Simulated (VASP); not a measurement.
# MnSe in VASP: further runs, part 2 of 2

VASP 6.6.1. Earlier steps stand in the parts before.

### 3 Single point, r2SCAN, collinear spin, ferromagnetic start (strain +0.080 along x and y, +0.080 along z)

POSCAR reads:

```
MnSe
1.0
    0.0000000000      3.1428000000      3.1428000000
    3.1428000000      0.0000000000      3.1428000000
    3.1428000000      3.1428000000      0.0000000000
Mn Se
1 1
Direct
    0.0000000000      0.0000000000      0.0000000000
    0.7500000000      0.7500000000      0.7500000000
```

INCAR.step1 reads:

```
PREC = Accurate
ENCUT = 520
ISMEAR = 0
SIGMA = 0.05
LREAL = False
LASPH = True
NELM = 150
ISPIN = 2
MAGMOM = 4.8 0
LMAXMIX = 4
NBANDS = 20
GGA = PE
ALGO = Normal
EDIFF = 1E-4
LWAVE = True
LCHARG = False
```

INCAR.step2 reads:

```
PREC = Accurate
ENCUT = 520
EDIFF = 1E-6
ISMEAR = 0
SIGMA = 0.05
LREAL = False
LASPH = True
NELM = 150
ALGO = Normal
ISIF = 2
LWAVE = False
LCHARG = False
ISPIN = 2
MAGMOM = 4.8 0
LORBIT = 11
LMAXMIX = 4
METAGGA = R2SCAN
LMIXTAU = True
NBANDS = 20
ISTART = 1
```

KPOINTS reads:

```
regular mesh
0
Gamma
  10 10 10
```

Potentials or basis: VASP PAW PBE potentials, release 64 (Mn_pv, Se).

The run is started by

```console
$ cat potpaw_PBE.64/Mn_pv/POTCAR potpaw_PBE.64/Se/POTCAR > POTCAR
$ cp INCAR.step1 INCAR
$ mpirun -np 1 vasp_std > vasp.out
$ cp INCAR.step2 INCAR
$ mpirun -np 1 vasp_std > vasp.out
```

OUTCAR:

```text
PREC = Accurate
   ENCUT = 520
   EDIFF = 1E-6
   ISMEAR = 0
   LREAL = False
   LASPH = True
   NELM = 150
   ISIF = 2
   ISPIN = 2
   LORBIT = 11
   METAGGA = R2SCAN
   ISTART = 1

 ion  position               nearest neighbor table
   1  0.000  0.000  0.000-   2 2.72   2 2.72   2 2.72   2 2.72
   2  0.750  0.750  0.750-   1 2.72   1 2.72   1 2.72   1 2.72

  LATTYP: Found a face centered cubic cell.
 ALAT       =     6.2856000000

  Lattice vectors:

 A1 = (   0.0000000000,   3.1428000000,   3.1428000000)
 A2 = (   3.1428000000,   0.0000000000,   3.1428000000)
 A3 = (   3.1428000000,   3.1428000000,   0.0000000000)

Analysis of symmetry for initial positions (statically):
=====================================================================
 Subroutine PRICEL returns:
 Original cell was already a primitive cell.

 Routine SETGRP: Setting up the symmetry group for a
 face centered cubic supercell.

 Subroutine GETGRP returns: Found 24 space group operations
 (whereof 24 operations were pure point group operations)
 out of a pool of 48 trial point group operations.

The static configuration has the point symmetry T_d .

Analysis of symmetry for dynamics (positions and initial velocities):
=====================================================================
 Subroutine PRICEL returns:
 Original cell was already a primitive cell.

 Routine SETGRP: Setting up the symmetry group for a
 face centered cubic supercell.

 Subroutine GETGRP returns: Found 24 space group operations
 (whereof 24 operations were pure point group operations)
 out of a pool of 48 trial point group operations.

The dynamic configuration has the point symmetry T_d .

Analysis of structural, dynamic, and magnetic symmetry:
=====================================================================
 Subroutine PRICEL returns:
 Original cell was already a primitive cell.

 Routine SETGRP: Setting up the symmetry group for a
 face centered cubic supercell.

 Subroutine GETGRP returns: Found 24 space group operations
 (whereof 24 operations were pure point group operations)
 out of a pool of 48 trial point group operations.

The overall configuration has the point symmetry T_d .

 Subroutine INISYM returns: Found 24 space group operations
 (whereof 24 operations are pure point group operations),
 and found     1 'primitive' translations

----------------------------------------------------------------------------------------

                                     Primitive cell

  volume of cell :      62.0841

  direct lattice vectors                    reciprocal lattice vectors
     0.000000000  3.142800000  3.142800000    -0.159093802  0.159093802  0.159093802
     3.142800000  0.000000000  3.142800000     0.159093802 -0.159093802  0.159093802
     3.142800000  3.142800000  0.000000000     0.159093802  0.159093802 -0.159093802

  length of vectors
     4.444590384  4.444590384  4.444590384     0.275558548  0.275558548  0.275558548

  position of ions in fractional coordinates (direct lattice)
     0.000000000  0.000000000  0.000000000
     0.750000000  0.750000000  0.750000000

  ion indices of the primitive-cell ions
   primitive index   ion index
                 1           1
                 2           2

[... 65 lines left out ...]
   ISPIN  =      2    spin polarized calculation?
   LNONCOLLINEAR =      F non collinear calculations
   LSORBIT =      F    spin-orbit coupling
   LASPH  =      T    aspherical Exc in radial PAW
   ENCUT  =  520.0 eV  38.22 Ry    6.18 a.u.   8.26  8.26  8.26*2*pi/ulx,y,z
   NELM   =    150;   NELMIN=  2; NELMDL=  0     # of ELM steps
   EDIFF  = 0.1E-05   stopping-criterion for ELM
   LREAL  =      F    real-space projection
   EDIFFG = 0.1E-04   stopping-criterion for IOM
   NSW    =      0    number of steps for IOM
   IBRION =     -1    ionic relax: 0-MD 1-quasi-New 2-CG
   NFREE  =      0    steps in history (QN), initial steepest desc. (CG)
   ISIF   =      2    stress and relaxation
   ISYM   =      2    0-nonsym 1-usesym 2-fastsym
   POTIM  = 0.5000    time-step for ionic-motion
   TEBEG  =    0.0;   TEEND  =   0.0 temperature during run
   PSTRESS=    0.0 pullay stress
   NELECT =      19.0000    total number of electrons
   NUPDOWN=      -1.0000    fix difference up-down
   EMIN   =  10.00;   EMAX   =-10.00  energy-range for DOS
   EFERMI =   0.00;   METHOD = LEGACY
   ISMEAR =     0;   SIGMA  =   0.05  broadening in eV -4-tet -1-fermi 0-gaus
   EFERMI_NEDOS =   21; number of points for ismear=-14 and -15
   IALGO  =     38    algorithm
   IMIX   =      4    mixing-type and parameters
     AMIX     =   0.40;   BMIX     =  1.00
     AMIX_MAG =   1.60;   BMIX_MAG =  1.00
  volume/ion in A,a.u.               =      31.04       209.48
  Fermi-wavevector in a.u.,A,eV,Ry     =   1.103230  2.084802 16.559866  1.217116
  Thomas-Fermi vector in A             =   2.239685
   LORBIT       =     11    0 simple, 1 ext, 2 COOP (PROOUT), +10 PAW based schemes
   METAGGA = R2SCAN    functional components
   LHFCALC =     F    Hartree Fock is set to
   AEXX    =    0.0000 exact exchange contribution
   IVDW    =     0    specifies the selected vdW correction
   LEPSILON=     F    determine dielectric tensor
   LRPA    =     F    only Hartree local field effects (RPA)
 spin polarized calculation
 Gauss-broadening in eV      SIGMA  =   0.05
  energy-cutoff  :      520.00
  volume of cell :       62.08
 maximum number of plane-waves:      1695
 NGX is ok and might be reduce to    36
   NGX = 17   NGY = 17   NGZ = 17

 number of electron      19.0000000 magnetization       5.0000000

 Free energy of the ion-electron system (eV)
  ---------------------------------------------------
  ext. energy  EPLUGINS =         0.00000000
  ---------------------------------------------------
  free energy    TOTEN  =       -30.63742622 eV

  energy without entropy =      -30.63742622  energy(sigma->0) =      -30.63742622

 E-fermi :   1.6750     XC(G=0):  -8.6034

 val. band max:        1.4349091583   @ k =   0.0000   0.0000   0.0000
 cond. band min:       2.1550540051   @ k =   0.0000   0.0000   0.0000
 fundamental gap:      0.7201448468
 Fermi energy:         1.6749865977

 spin component 1

 k-point     1 :       0.0000    0.0000    0.0000
  band No.  band energies     occupation
      1     -51.5723      1.00000
      2     -51.5723      1.00000
      3     -51.5722      1.00000
      4     -11.4801      1.00000
      5      -2.7332      1.00000
      6      -2.7332      1.00000
[... 541 lines left out ...]
     19      14.4659      0.00000
     20      15.6247      0.00000

 [... further k-points ...]

 spin component 2

 k-point     1 :       0.0000    0.0000    0.0000
  band No.  band energies     occupation
      1     -45.2298      1.00000
      2     -45.2298      1.00000
      3     -45.2298      1.00000
      4     -11.3563      1.00000
      5      -0.4389      1.00000
      6      -0.4388      1.00000
[... 541 lines left out ...]
     19      15.4754      0.00000
     20      16.4173      0.00000

 [... further k-points ...]

------------------------ aborting loop because EDIFF is reached ----------------------------------------

  FORCE on cell =-STRESS in cart. coord.  units (eV):
  Direction    XX          YY          ZZ          XY          YZ          ZX
  --------------------------------------------------------------------------------------
  -------------------------------------------------------------------------------------
  Total       -2.6034391     -2.6034391     -2.6034391     -0.0000000      0.0000000      0.0000000
  in kB      -67.1858441    -67.1858441    -67.1858441     -0.0000000      0.0000000      0.0000000
  external PRESSURE =     -67.1858441 kB  Pullay stress =       0.0000000 kB

 VOLUME and BASIS-vectors are now :
 -----------------------------------------------------------------------------
  energy-cutoff  :      520.00
  volume of cell :       62.08
      direct lattice vectors                 reciprocal lattice vectors
     0.000000000  3.142800000  3.142800000    -0.159093802  0.159093802  0.159093802
     3.142800000  0.000000000  3.142800000     0.159093802 -0.159093802  0.159093802
     3.142800000  3.142800000  0.000000000     0.159093802  0.159093802 -0.159093802

 POSITION                                       TOTAL-FORCE (eV/Angst)
 -----------------------------------------------------------------------------------
      0.00000      0.00000      0.00000        -0.000000     -0.000000     -0.000000
      4.71420      4.71420      4.71420         0.000000      0.000000      0.000000
 -----------------------------------------------------------------------------------
    total drift:                                0.000007      0.000007      0.000007

  FREE ENERGIE OF THE ION-ELECTRON SYSTEM (eV)
  ---------------------------------------------------
  free  energy   TOTEN  =       -30.6374262208 eV

  energy  without entropy=      -30.6374262208  energy(sigma->0) =      -30.63742622

 total charge

# of ion       s       p       d       tot
------------------------------------------
    1        0.237   6.131   4.828  11.196
    2        1.430   2.433   0.014   3.876
--------------------------------------------------
tot          1.667   8.564   4.841  15.072

 magnetization (x)

# of ion       s       p       d       tot
------------------------------------------
    1        0.056   0.043   4.457   4.556
    2        0.011   0.010   0.008   0.030
--------------------------------------------------
tot          0.067   0.053   4.466   4.585
```

It took 6 min on 1 thread of AMD EPYC 9R45 (Zen 5), shared host; peak memory 0.28 GiB.

Results:

```
Free energy                                           : -30.6374 eV
Pressure                                              : -6.7 GPa
Band gap on the k mesh                                : 0.72 eV
Net moment                                            : 5.00 μB per cell
Site moments                                          : Mn +4.56; Se +0.03 μB
Valence electrons inside the program's atomic spheres : Mn 11.20; Se 3.88
```

Caveat: the cell differs from its parent crystal (strain +0.080 along x and y, +0.080 along z); the cell stands under tension; semilocal functionals underestimate gaps, and a narrow one can read as zero; the PAW data sets were made with another functional, which shifts forces and pressure a little; a cell with one magnetic atom can't hold antiferromagnetic order, which such compounds often take.

### 4 Single point, r2SCAN, collinear spin, ferromagnetic start (strain -0.080 along x and y, -0.040 along z)

POSCAR reads:

```
MnSe
1.0
    0.0000000000      2.6772000000      2.7936000000
    2.6772000000      0.0000000000      2.7936000000
    2.6772000000      2.6772000000      0.0000000000
Mn Se
1 1
Direct
    0.0000000000      0.0000000000      0.0000000000
    0.7500000000      0.7500000000      0.7500000000
```

INCAR.step1 reads:

```
SYSTEM = MnSe
PREC = Accurate
ENCUT = 520
ISMEAR = 0
SIGMA = 0.05
LREAL = .FALSE.
LASPH = .TRUE.
NELM = 150
ISPIN = 2
MAGMOM = 4.8 0
LMAXMIX = 4
NBANDS = 20
GGA = PE
ALGO = Normal
EDIFF = 1E-4
LWAVE = .TRUE.
LCHARG = .FALSE.
```

INCAR.step2 reads:

```
SYSTEM = MnSe
PREC = Accurate
ENCUT = 520
EDIFF = 1E-6
ISMEAR = 0
SIGMA = 0.05
LREAL = .FALSE.
LASPH = .TRUE.
NELM = 150
ALGO = Normal
ISIF = 2
LWAVE = .FALSE.
LCHARG = .FALSE.
ISPIN = 2
MAGMOM = 4.8 0
LORBIT = 11
LMAXMIX = 4
METAGGA = R2SCAN
LMIXTAU = .TRUE.
NBANDS = 20
ISTART = 1
```

KPOINTS reads:

```
Automatic mesh
0
G
  10 10 10
  0 0 0
```

The run is started by

```console
$ cat potpaw_PBE.64/Mn_pv/POTCAR potpaw_PBE.64/Se/POTCAR > POTCAR
$ cp INCAR.step1 INCAR
$ mpirun -np 1 vasp_std > vasp.out
$ cp INCAR.step2 INCAR
$ mpirun -np 1 vasp_std > vasp.out
```

It took 5.4 min on 1 thread of AMD EPYC 9R45 (Zen 5), shared host; peak memory 0.25 GiB.

The run converged. Its results:

| Property | Result |
| --- | --- |
| Free energy | -30.1851 eV |
| Pressure | 21.3 GPa |
| Net moment | 4.72 μB per cell |
| Site moments | Mn +4.23; Se +0.08 μB |
| Valence electrons inside the program's atomic spheres | Mn 11.61; Se 4.12 |

Stress tensor (GPa, compression positive):
```
21.22  0.00  0.00
 0.00 21.22  0.00
 0.00  0.00 21.49
```

Levels at points of the mesh, in eV from the Fermi level:
Spin up:
| k point | band 10 | band 11 | band 12 | band 13 | band 14 | band 15 |
| --- | --- | --- | --- | --- | --- | --- |
| (0.00, 0.00, 0.00) | 0.73 | 0.89 | 0.89 | 1.87 | 6.15 | 6.22 |
| (0.50, 0.00, 0.00) | -3.50 | -0.73 | -0.54 | 3.48 | 6.50 | 6.89 |
| (0.50, 0.50, 0.00) | -3.37 | -2.53 | -2.53 | 3.06 | 4.76 | 11.40 |
| (0.50, 0.00, 0.50) | -3.19 | -2.73 | -2.52 | 2.78 | 4.37 | 12.04 |
Spin down:
```tsv
k point	band 5	band 6	band 7	band 8	band 9	band 10
(0.00, 0.00, 0.00)	-3.82	-3.73	-3.73	1.15	1.34	2.99
(0.50, 0.00, 0.00)	-6.26	-3.78	-3.53	1.17	1.38	1.43
(0.50, 0.50, 0.00)	-6.22	-3.67	-3.67	-0.32	1.18	1.68
(0.50, 0.00, 0.50)	-6.06	-3.93	-3.91	-0.24	1.24	1.73
```

Caveat: the cell differs from its parent crystal (strain -0.080 along x and y, -0.040 along z); the cell stands under pressure; the PAW data sets were made with another functional, which shifts forces and pressure a little; a cell with one magnetic atom can't hold antiferromagnetic order, which such compounds often take; semilocal functionals often make such compounds metallic where correlation or magnetic order opens a gap, which also shifts bond lengths.

### 5 The runs side by side

```csv
cell,gap on the mesh (eV),pressure (GPa),moment (μB)
"a = 3.786 Å, angles 60.0°, 2 atoms",none,24.5,4.49
"a = 4.445 Å, angles 60.0°, 2 atoms",0.72,-6.7,5.00
"a = 3.869, b = 3.869, c = 3.786 Å, angles 60.7, 60.7, 58.6°, 2 atoms",none,21.3,4.72
```

Alike in all rows: task single point; level r2SCAN; potentials or basis VASP PAW PBE potentials, release 64 (Mn_pv, Se); spin collinear, ferromagnetic start; k mesh 10 × 10 × 10; cutoff (eV) 520; smearing gaussian 0.05 eV.

Caveats: the PAW data sets were made with another functional, which shifts forces and pressure a little; a cell with one magnetic atom can't hold antiferromagnetic order, which such compounds often take; the cell stands under pressure (at least some runs); semilocal functionals often make such compounds metallic where correlation or magnetic order opens a gap, which also shifts bond lengths (at least some runs); the cell stands under tension (at least some runs); semilocal functionals underestimate gaps, and a narrow one can read as zero (at least some runs).

Total energies depend on the potentials used, so only differences within one code and one set of settings carry meaning.

The gap in the log of VASP goes by the Fermi energy; the results here count the filled bands.